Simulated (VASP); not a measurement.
# Mg3Au (P6_3/mmc) in VASP: a series of runs, part 2 of 2

VASP 6.6.1. Earlier steps stand in the parts before.

### Step 3. Single point, r2SCAN

This run uses another cell than the first one, of 21.21 Å³/atom.

POSCAR

```
Mg3Au
1.0
    4.5693816136      0.0000000029      0.0000000000
   -2.2846908093      3.9572005555      0.0000000000
    0.0000000000      0.0000000000      9.3839543700
Mg Au
6 2
Direct
    0.3333333333      0.6666666667      0.5909923797
    0.6666666667      0.3333333333      0.0909923797
    0.3333333333      0.6666666667      0.9090076203
    0.6666666667      0.3333333333      0.4090076203
    0.3333333333      0.6666666667      0.2500000000
    0.6666666667      0.3333333333      0.7500000000
    0.0000000000      0.0000000000      0.2500000000
    0.0000000000      0.0000000000      0.7500000000
```

INCAR.step1

```
SYSTEM = Mg3Au
PREC = Accurate
ENCUT = 520
ISMEAR = -1
SIGMA = 0.1
LREAL = .False.
LASPH = .True.
NELM = 60
NBANDS = 27
GGA = PE
ALGO = Normal
EDIFF = 1E-4
LWAVE = .True.
LCHARG = .False.
```

INCAR.step2

```
SYSTEM = Mg3Au
PREC = Accurate
ENCUT = 520
EDIFF = 1E-7
ISMEAR = -1
SIGMA = 0.1
LREAL = .False.
LASPH = .True.
NELM = 60
ALGO = Normal
ISIF = 2
LWAVE = .False.
LCHARG = .False.
METAGGA = R2SCAN
LMIXTAU = .True.
NBANDS = 27
ISTART = 1
```

KPOINTS

```
regular mesh
0
Gamma
  9 9 4
  0 0 0
```

Potentials or basis: VASP PAW PBE potentials, release 64 (Mg, Au).

Command:

```bash
$ cat potpaw_PBE.64/Mg/POTCAR potpaw_PBE.64/Au/POTCAR > POTCAR
$ cp INCAR.step1 INCAR
$ mpirun -np 1 vasp_std > vasp.out
$ cp INCAR.step2 INCAR
$ mpirun -np 1 vasp_std > vasp.out
```

OUTCAR:

```text
SYSTEM = Mg3Au
   PREC = Accurate
   ENCUT = 520
   EDIFF = 1E-7
   ISMEAR = -1
   LREAL = .False.
   LASPH = .True.
   NELM = 60
   ISIF = 2
   METAGGA = R2SCAN
   ISTART = 1

 ion  position               nearest neighbor table
   1  0.333  0.667  0.591-   3 2.98   6 3.03   8 3.03   6 3.03   8 3.03   8 3.03   6 3.03   4 3.14
                             4 3.14   4 3.14   5 3.20
   2  0.667  0.333  0.091-   4 2.98   5 3.03   7 3.03   5 3.03   7 3.03   7 3.03   5 3.03   3 3.14
                             3 3.14   3 3.14   6 3.20
   3  0.333  0.667  0.909-   1 2.98   6 3.03   8 3.03   6 3.03   8 3.03   8 3.03   6 3.03   2 3.14
                             2 3.14   2 3.14   5 3.20
   4  0.667  0.333  0.409-   2 2.98   5 3.03   7 3.03   5 3.03   7 3.03   7 3.03   5 3.03   1 3.14
                             1 3.14   1 3.14   6 3.20
   5  0.333  0.667  0.250-   7 2.64   7 2.64   7 2.64   2 3.03   4 3.03   2 3.03   4 3.03   2 3.03
                             4 3.03   3 3.20   1 3.20
   6  0.667  0.333  0.750-   8 2.64   8 2.64   8 2.64   3 3.03   1 3.03   3 3.03   1 3.03   1 3.03
                             3 3.03   2 3.20   4 3.20
   7  0.000  0.000  0.250-   5 2.64   5 2.64   5 2.64   2 3.03   4 3.03   4 3.03   2 3.03   4 3.03
                             2 3.03
   8  0.000  0.000  0.750-   6 2.64   6 2.64   6 2.64   1 3.03   3 3.03   1 3.03   3 3.03   1 3.03
                             3 3.03

  LATTYP: Found a hexagonal cell.
 ALAT       =     4.5693816136
 C/A-ratio  =     2.0536595898

  Lattice vectors:

 A1 = (   4.5693816136,   0.0000000029,   0.0000000000)
 A2 = (  -2.2846908093,   3.9572005555,   0.0000000000)
 A3 = (   0.0000000000,   0.0000000000,   9.3839543700)

Analysis of symmetry for initial positions (statically):
=====================================================================
 Subroutine PRICEL returns:
 Original cell was already a primitive cell.

 Routine SETGRP: Setting up the symmetry group for a
 hexagonal supercell.

 Subroutine GETGRP returns: Found 24 space group operations
 (whereof 12 operations were pure point group operations)
 out of a pool of 24 trial point group operations.

[... 155 lines left out ...]
   AEXX    =    0.0000 exact exchange contribution
   IVDW    =     0    specifies the selected vdW correction
   LEPSILON=     F    determine dielectric tensor
   LRPA    =     F    only Hartree local field effects (RPA)
 non-spin polarized calculation
  energy-cutoff  :      520.00
  volume of cell :      169.68
 maximum number of plane-waves:      4613
 NGX is ok and might be reduce to    36
   NGX = 17   NGY = 17   NGZ = 35

 number of electron      34.0000003 magnetization

 Free energy of the ion-electron system (eV)
  ---------------------------------------------------
  ext. energy  EPLUGINS =         0.00000000
  ---------------------------------------------------
  free energy    TOTEN  =      -127.67822814 eV

  energy without entropy =     -127.59143546  energy(sigma->0) =     -127.63483180

 E-fermi :   3.8711     XC(G=0):  -9.9509

 val. band max:        3.8578281311   @ k =   0.0000   0.0000   0.0000
 cond. band min:       3.9293687580   @ k =   0.2222   0.1111   0.2500
 fundamental gap:      0.0715406269
 Fermi energy:         3.8710856196

 k-point     1 :       0.0000    0.0000    0.0000
  band No.  band energies     occupation
      1      -4.3385      2.00000
      2      -3.5121      2.00000
      3      -1.4629      2.00000
      4      -1.4629      2.00000
      5      -1.4289      2.00000
      6      -1.4289      2.00000
[... 709 lines left out ...]
     26      10.0208      0.00000
     27      10.4652      0.00000

 [... further k-points ...]

------------------------ aborting loop because EDIFF is reached ----------------------------------------

  FORCE on cell =-STRESS in cart. coord.  units (eV):
  Direction    XX          YY          ZZ          XY          YZ          ZX
  --------------------------------------------------------------------------------------
  -------------------------------------------------------------------------------------
  Total        0.7839130      0.7839130      0.3893713      0.0000000      0.0000000      0.0000000
  in kB        7.4019661      7.4019661      3.6765722      0.0000000      0.0000000      0.0000000
  external PRESSURE =       6.1601682 kB  Pullay stress =       0.0000000 kB

 VOLUME and BASIS-vectors are now :
 -----------------------------------------------------------------------------
  energy-cutoff  :      520.00
  volume of cell :      169.68
      direct lattice vectors                 reciprocal lattice vectors
     4.569381614  0.000000003  0.000000000     0.218847994  0.126351948  0.000000000
    -2.284690809  3.957200556  0.000000000    -0.000000000  0.252703897  0.000000000
     0.000000000  0.000000000  9.383954370     0.000000000  0.000000000  0.106564883

 POSITION                                       TOTAL-FORCE (eV/Angst)
 -----------------------------------------------------------------------------------
     -0.00000      2.63813      5.54585        -0.000000      0.000000      0.011769
      2.28469      1.31907      0.85387         0.000000      0.000000      0.011769
     -0.00000      2.63813      8.53009        -0.000000      0.000000     -0.011769
      2.28469      1.31907      3.83811         0.000000     -0.000000     -0.011769
     -0.00000      2.63813      2.34599        -0.000000      0.000000     -0.000000
      2.28469      1.31907      7.03797         0.000000     -0.000000      0.000000
      0.00000      0.00000      2.34599        -0.000000      0.000000      0.000000
      0.00000      0.00000      7.03797        -0.000000      0.000000      0.000000
 -----------------------------------------------------------------------------------
    total drift:                               -0.000000     -0.000000      0.000000

  FREE ENERGIE OF THE ION-ELECTRON SYSTEM (eV)
  ---------------------------------------------------
  free  energy   TOTEN  =      -127.6782281439 eV

  energy  without entropy=     -127.5914354646  energy(sigma->0) =     -127.63483180
```

OUTCAR.step1:

```text
SYSTEM = Mg3Au
   PREC = Accurate
   ENCUT = 520
   ISMEAR = -1
   LREAL = .False.
   LASPH = .True.
[... 975 lines left out ...]
      2.28469      1.31907      7.03797        -0.000000      0.000000      0.000000
      0.00000      0.00000      2.34599         0.000000      0.000000      0.000000
      0.00000      0.00000      7.03797         0.000000     -0.000000      0.000000
 -----------------------------------------------------------------------------------
    total drift:                               -0.000000     -0.000000      0.000000

  FREE ENERGIE OF THE ION-ELECTRON SYSTEM (eV)
  ---------------------------------------------------
  free  energy   TOTEN  =       -17.1287308155 eV

  energy  without entropy=      -17.0297042515  energy(sigma->0) =      -17.07921753
```

OSZICAR.step1:

```text
N       E                     dE             d eps       ncg     rms          rms(c)
DAV:   1     0.120429056119E+03    0.12043E+03   -0.13044E+04  1944   0.104E+03
DAV:   2    -0.127863631971E+02   -0.13322E+03   -0.11977E+03  2244   0.169E+02
DAV:   3    -0.182784072410E+02   -0.54920E+01   -0.54115E+01  2414   0.323E+01
DAV:   4    -0.183210157469E+02   -0.42609E-01   -0.42572E-01  2230   0.311E+00
DAV:   5    -0.183215570787E+02   -0.54133E-03   -0.54132E-03  2288   0.382E-01    0.758E+00
DAV:   6    -0.172721925524E+02    0.10494E+01   -0.47573E+00  2110   0.152E+01    0.341E+00
DAV:   7    -0.171689673389E+02    0.10323E+00   -0.24023E-01  2072   0.315E+00    0.181E+00
DAV:   8    -0.171310475774E+02    0.37920E-01   -0.75517E-02  2124   0.115E+00    0.372E-01
DAV:   9    -0.171290807500E+02    0.19668E-02   -0.10457E-02  2111   0.683E-01    0.239E-01
DAV:  10    -0.171287421864E+02    0.33856E-03   -0.16735E-03  2260   0.273E-01    0.269E-02
DAV:  11    -0.171287308155E+02    0.11371E-04   -0.39565E-05  1150   0.347E-02
   1 F= -.17128731E+02 E0= -.17079218E+02  d E =-.990266E-01
```

Wall time 19 min (1 thread of Intel Xeon 8259CL, shared host); peak memory 0.42 GiB.

Results:

| Property | Result |
| --- | --- |
| Free energy | -127.6782 eV |
| Pressure | 0.6 GPa |
| Largest force | 0.012 eV/Å |
| Band gap on the k mesh | zero (bands 17 and 18 overlap by 3.81 eV) |

Forces on the atoms (eV/Å):
```
Mg   0.000  0.000  0.012
Mg   0.000  0.000  0.012
Mg   0.000  0.000 -0.012
Mg   0.000  0.000 -0.012
Mg   0.000  0.000  0.000
Mg   0.000  0.000  0.000
Au   0.000  0.000  0.000
Au   0.000  0.000  0.000
```

Caveat: the PAW data sets were made with another functional, which shifts forces and pressure a little; spin-orbit coupling is left out, which moves the levels of the heavy elements.

The gap in the log of VASP goes by the Fermi energy; the results here count the filled bands.